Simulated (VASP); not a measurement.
ZnSe (zinc blende): the formation energy from VASP (plane waves, PAW) at several levels of theory. The references are the elements' solids at the same level; no temperature or zero-point terms are added.   The selenium reference is the trigonal solid, whose chains are weakly bound to each other. Without a dispersion term, the distances and binding between these chains are unreliable, which carries over to the formation energy. ZnSe itself has no such weakly bound units.

| level | formation energy (eV/atom) | error against measurement (eV/atom) |
|---|---|---|
| PBE | -0.712 | +0.14 |
| r2SCAN | -0.851 | -0.00 |

Measured: -0.850 eV/atom at 298 K (as given by Yubo Zhang et al., npj Computational Materials (2018), doi:10.1038/s41524-018-0065-z).

The cell of the PBE run:

ZnSe is modelled in the cubic space group F-43m (No. 216), the zinc blende structure, Pearson symbol cF8. Cell: a = b = c = 5.734 Å, α = β = γ = 90.00°. Zn on 4a is coordinated by 4 Se at 2.483 Å (tetrahedral). Se on 4c is surrounded by 4 Zn at 2.483 Å (tetrahedral). (Neighbours: up to the widest gap in distance over summed covalent radii, below 1.35, at either atom; cation-cation and far metal-metal contacts left out.)
(The calculation used a cell of 2 atoms; values per cell refer to that cell.)

Only levels that ran to the end are used. Left out are those held back, those with too coarse a band path, GW runs whose mesh misses a band edge, hybrids' fits of cells that aren't cubic and levels without matching references; a question may draw on a part of the rest.
